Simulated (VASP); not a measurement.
# TePb (Fm-3m) in VASP: vibrations by perturbation theory with PBE

Aim: the vibrations by perturbation theory of TePb with PBE.

Everything below comes from runs of VASP 6.6.1. Logs are shortened: lines on timing, memory, paths and dates and some standing lists are left out, and cuts for length are marked.

## (1) The cell of the first run

The structure is cubic, space group Fm-3m (No. 225). Conventional cell: a = 6.481 Å, b = 6.481 Å, c = 6.481 Å, α = 90.00°, β = 90.00°, γ = 90.00°. Te (site symmetry m-3m) has 6 Pb at 3.24 Å within 4.3 Å. Pb (site symmetry m-3m) has 6 Te at 3.24 Å within 4.3 Å.

## (2) Vibrations by perturbation theory, PBE (34.02 Å³/atom, zone-centre modes at volume x 0.96)

INCAR reads:

```
PREC = Accurate
ENCUT = 520
EDIFF = 1E-8
ISMEAR = 0
SIGMA = 0.01
LREAL = False
LASPH = True
NELM = 100
ALGO = Normal
ISIF = 2
LWAVE = False
LCHARG = False
GGA = PE
NBANDS = 17
IBRION = 8
NSW = 1
LEPSILON = True
```

KPOINTS reads:

```
regular mesh
0
Gamma
  16 16 16
```

POSCAR reads:

```
TePb
1.0
    0.0000000000      3.2403164064      3.2403164064
    3.2403164064      0.0000000000      3.2403164064
    3.2403164064      3.2403164064      0.0000000000
Te Pb
1 1
Direct
    0.5000000000      0.5000000000      0.5000000000
    0.0000000000      0.0000000000      0.0000000000
```

Potentials or basis: VASP PAW PBE potentials, release 64 (Te, Pb_d).

Launch:

```
$ cat potpaw_PBE.64/Te/POTCAR potpaw_PBE.64/Pb_d/POTCAR > POTCAR
$ mpirun -np 1 vasp_std > vasp.out
```

OUTCAR:

```text
PREC = Accurate
   ENCUT = 520
   EDIFF = 1E-8
   ISMEAR = 0
   LREAL = False
   LASPH = True
   NELM = 100
   ISIF = 2
   GGA = PE
   IBRION = 8
   NSW = 1
   LEPSILON = True

 ion  position               nearest neighbor table
   1  0.500  0.500  0.500-   2 3.24   2 3.24   2 3.24   2 3.24   2 3.24   2 3.24
   2  0.000  0.000  0.000-   1 3.24   1 3.24   1 3.24   1 3.24   1 3.24   1 3.24

  LATTYP: Found a face centered cubic cell.
 ALAT       =     6.4806328128

  Lattice vectors:

 A1 = (   0.0000000000,   3.2403164064,   3.2403164064)
 A2 = (   3.2403164064,   0.0000000000,   3.2403164064)
 A3 = (   3.2403164064,   3.2403164064,   0.0000000000)

Analysis of symmetry for initial positions (statically):
=====================================================================
 Subroutine PRICEL returns:
 Original cell was already a primitive cell.

 Routine SETGRP: Setting up the symmetry group for a
 face centered cubic supercell.

 Subroutine GETGRP returns: Found 48 space group operations
 (whereof 48 operations were pure point group operations)
 out of a pool of 48 trial point group operations.

The static configuration has the point symmetry O_h .

Analysis of symmetry for dynamics (positions and initial velocities):
=====================================================================
 Subroutine PRICEL returns:
 Original cell was already a primitive cell.

 Routine SETGRP: Setting up the symmetry group for a
 face centered cubic supercell.

 Subroutine GETGRP returns: Found 48 space group operations
 (whereof 48 operations were pure point group operations)
 out of a pool of 48 trial point group operations.

The dynamic configuration has the point symmetry O_h .

 Subroutine INISYM returns: Found 48 space group operations
 (whereof 48 operations are pure point group operations),
 and found     1 'primitive' translations

----------------------------------------------------------------------------------------

                                     Primitive cell

  volume of cell :      68.0444

  direct lattice vectors                    reciprocal lattice vectors
     0.000000000  3.240316406  3.240316406    -0.154305919  0.154305919  0.154305919
     3.240316406  0.000000000  3.240316406     0.154305919 -0.154305919  0.154305919
     3.240316406  3.240316406  0.000000000     0.154305919  0.154305919 -0.154305919

  length of vectors
     4.582499408  4.582499408  4.582499408     0.267265691  0.267265691  0.267265691

  position of ions in fractional coordinates (direct lattice)
     0.500000000  0.500000000  0.500000000
     0.000000000  0.000000000  0.000000000

  ion indices of the primitive-cell ions
   primitive index   ion index
                 1           1
                 2           2

----------------------------------------------------------------------------------------

 KPOINTS: regular mesh

Automatic generation of k-mesh.
 Grid dimensions read from file:
 generate k-points for:   16   16   16

 Generating k-lattice:

[... 629 lines left out ...]

 Free energy of the ion-electron system (eV)
  ---------------------------------------------------
  ---------------------------------------------------
  free energy    TOTEN  =        -5.47051786 eV

  energy without entropy =       -5.47051786

------------------------ aborting loop because EDIFF is reached ----------------------------------------

--------------------------------------- Ionic step        2  -------------------------------------------

------------------------ aborting loop because EDIFF is reached ----------------------------------------

--------------------------------------- Ionic step        3  -------------------------------------------

------------------------ aborting loop because EDIFF is reached ----------------------------------------

 PIEZOELECTRIC TENSOR FIELD DIRECTION 3  (e Angst)
 -----------------------------------------------------------------------------
     0.00410  0.00000  0.00000           (  0.00001  0.00000  0.00000)
     0.00000  0.00410 -0.00000           (  0.00000  0.00001  0.00000)
     0.00000  0.00000 -0.00298           (  0.00000  0.00000  0.00000)

 PIEZOELECTRIC TENSOR FIELD DIRECTION 3  (C/m^2)
 -----------------------------------------------------------------------------
     0.00096  0.00000  0.00000
     0.00000  0.00096 -0.00000
     0.00000  0.00000 -0.00070

--------------------------------------- Ionic step        4  -------------------------------------------

------------------------ aborting loop because EDIFF is reached ----------------------------------------

[... ionic steps 5 to 6 ...]

--------------------------------------- Ionic step        7  -------------------------------------------

 Free energy of the ion-electron system (eV)
  ---------------------------------------------------
  ---------------------------------------------------
  free energy    TOTEN  =        -0.33567741 eV

  energy without entropy =       -0.33567741

------------------------ aborting loop because EDIFF is reached ----------------------------------------

 INTERNAL STRAIN TENSOR  FOR ION    2  DIRECTION 1   (eV/Angst):
 -----------------------------------------------------------------------------
     0.00857  0.00000  0.00000
     0.00000 -0.00090  0.00000
     0.00000  0.00000 -0.00090

 MACROSCOPIC STATIC DIELECTRIC TENSOR (including local field effects in DFT)
 ------------------------------------------------------
          28.087390    -0.000000     0.000000
           0.000000    28.087390     0.000000
          -0.000000     0.000000    28.087390
 ------------------------------------------------------

 PIEZOELECTRIC TENSOR (including local field effects)  for field in x, y, z        (e  Angst)
          XX          YY          ZZ          XY          YZ          ZX
  --------------------------------------------------------------------------------
  x     0.00000     0.00000     0.00000     0.00000     0.00000     0.00000
  y     0.00000     0.00000     0.00000     0.00000     0.00000     0.00000
  z     0.00000     0.00000     0.00000     0.00000     0.00000     0.00000

 PIEZOELECTRIC TENSOR (including local field effects)  for field in x, y, z        (C/m^2)
          XX          YY          ZZ          XY          YZ          ZX
  --------------------------------------------------------------------------------
  x     0.00000     0.00000     0.00000     0.00000     0.00000     0.00000
  y     0.00000     0.00000     0.00000     0.00000     0.00000     0.00000
  z     0.00000     0.00000     0.00000     0.00000     0.00000     0.00000

 BORN EFFECTIVE CHARGES (including local field effects) (in |e|, cummulative output)
 ---------------------------------------------------------------------------------
 ion    1
    1    -5.79829     0.00000     0.00000
    2     0.00000    -5.79829     0.00000
    3     0.00000     0.00000    -5.79829
 ion    2
    1     5.79829     0.00000     0.00000
    2     0.00000     5.79829     0.00000
    3     0.00000     0.00000     5.79829

 INTERNAL STRAIN TENSOR FOR ION    2 for displacements in x,y,z  (eV/Angst):
          X           Y           Z          XY          YZ          ZX
  --------------------------------------------------------------------------------
  x     0.00000     0.00000     0.00000     0.00000     0.00000     0.00000
  y     0.00000     0.00000     0.00000     0.00000     0.00000     0.00000
  z     0.00000     0.00000     0.00000     0.00000     0.00000     0.00000

 SECOND DERIVATIVES (NOT SYMMETRIZED)
 ------------------------------------
               1X          1Y          1Z          2X          2Y          2Z
  1X    -0.608629    0.000000    0.000000    0.608629    0.000000    0.000000
  1Y     0.000000   -0.608629    0.000000    0.000000    0.608629    0.000000
  1Z     0.000000    0.000000   -0.608629    0.000000    0.000000    0.608629
  2X     0.618566    0.000000    0.000000   -0.618566    0.000000    0.000000
  2Y     0.000000    0.618566    0.000000    0.000000   -0.618566    0.000000
  2Z     0.000000    0.000000    0.618566    0.000000    0.000000   -0.618566

 Eigenvectors and eigenvalues of the dynamical matrix
 ----------------------------------------------------

   1 f  =    1.376733 THz     8.650270 2PiTHz   45.922877 cm-1     5.693708 meV
             X         Y         Z           dx          dy          dz
      3.240316  3.240316  3.240316     0.258258    0.740506    0.000000
      0.000000  0.000000  0.000000    -0.204317   -0.585840   -0.000000
[... 21 lines left out ...]
   6 f/i=    0.005424 THz     0.034083 2PiTHz    0.180942 cm-1     0.022434 meV
             X         Y         Z           dx          dy          dz
      3.240316  3.240316  3.240316    -0.041657   -0.198541    0.586344
      0.000000  0.000000  0.000000    -0.052655   -0.250958    0.741144

--------------------------------------------------------------------------------------------------------

 MACROSCOPIC STATIC DIELECTRIC TENSOR IONIC CONTRIBUTION
 ------------------------------------------------------
         145.705702     0.000000    -0.000000
           0.000000   145.705702     0.000000
          -0.000000     0.000000   145.705702
 ------------------------------------------------------

 ELASTIC MODULI CONTR FROM IONIC RELAXATION (kBar)
 Direction    XX          YY          ZZ          XY          YZ          ZX
 --------------------------------------------------------------------------------
 XX           0.0000      0.0000      0.0000      0.0000      0.0000      0.0000
 YY           0.0000      0.0000      0.0000      0.0000      0.0000      0.0000
 ZZ           0.0000      0.0000      0.0000      0.0000      0.0000      0.0000
 XY           0.0000      0.0000      0.0000      0.0000      0.0000      0.0000
 YZ           0.0000      0.0000      0.0000      0.0000      0.0000      0.0000
 ZX           0.0000      0.0000      0.0000      0.0000      0.0000      0.0000
 --------------------------------------------------------------------------------

 PIEZOELECTRIC TENSOR IONIC CONTR  for field in x, y, z        (C/m^2)
          XX          YY          ZZ          XY          YZ          ZX
  --------------------------------------------------------------------------------
  x     0.00000     0.00000     0.00000     0.00000     0.00000     0.00000
  y     0.00000     0.00000     0.00000     0.00000     0.00000     0.00000
  z     0.00000     0.00000     0.00000     0.00000     0.00000     0.00000
```

It took 53 min on 1 thread of Intel Xeon Platinum 8488C (Sapphire Rapids), shared host; peak memory 1 GiB.

What came out:

```yaml
Electronic_dielectric_tensor_diagonal: 28.09
Born_charges_mean_of_the_diagonal: Te -5.80; Pb +5.80 e
Highest_phonon_frequency_at_Γ_LO-TO_splitting_left_out: 46 cm⁻¹
```

Phonon frequencies in cm⁻¹ (negative: imaginary):
```tsv
q point	frequencies
(0.000, 0.000, 0.000)	0 0 0 46 46 46
```

Electronic dielectric tensor:
```
28.09  0.00  0.00
 0.00 28.09  0.00
 0.00  0.00 28.09
```

Born effective charge tensors (e):
atom 1, Te
```
-5.80  0.00  0.00
 0.00 -5.80  0.00
 0.00  0.00 -5.80
```
atom 2, Pb
```
5.80 0.00 0.00
0.00 5.80 0.00
0.00 0.00 5.80
```

Caveat: the cell differs from its parent crystal (zone-centre modes at volume x 0.96); the cell stands under pressure or tension, which shifts response properties; spin-orbit coupling is left out, which moves the levels of the heavy elements.
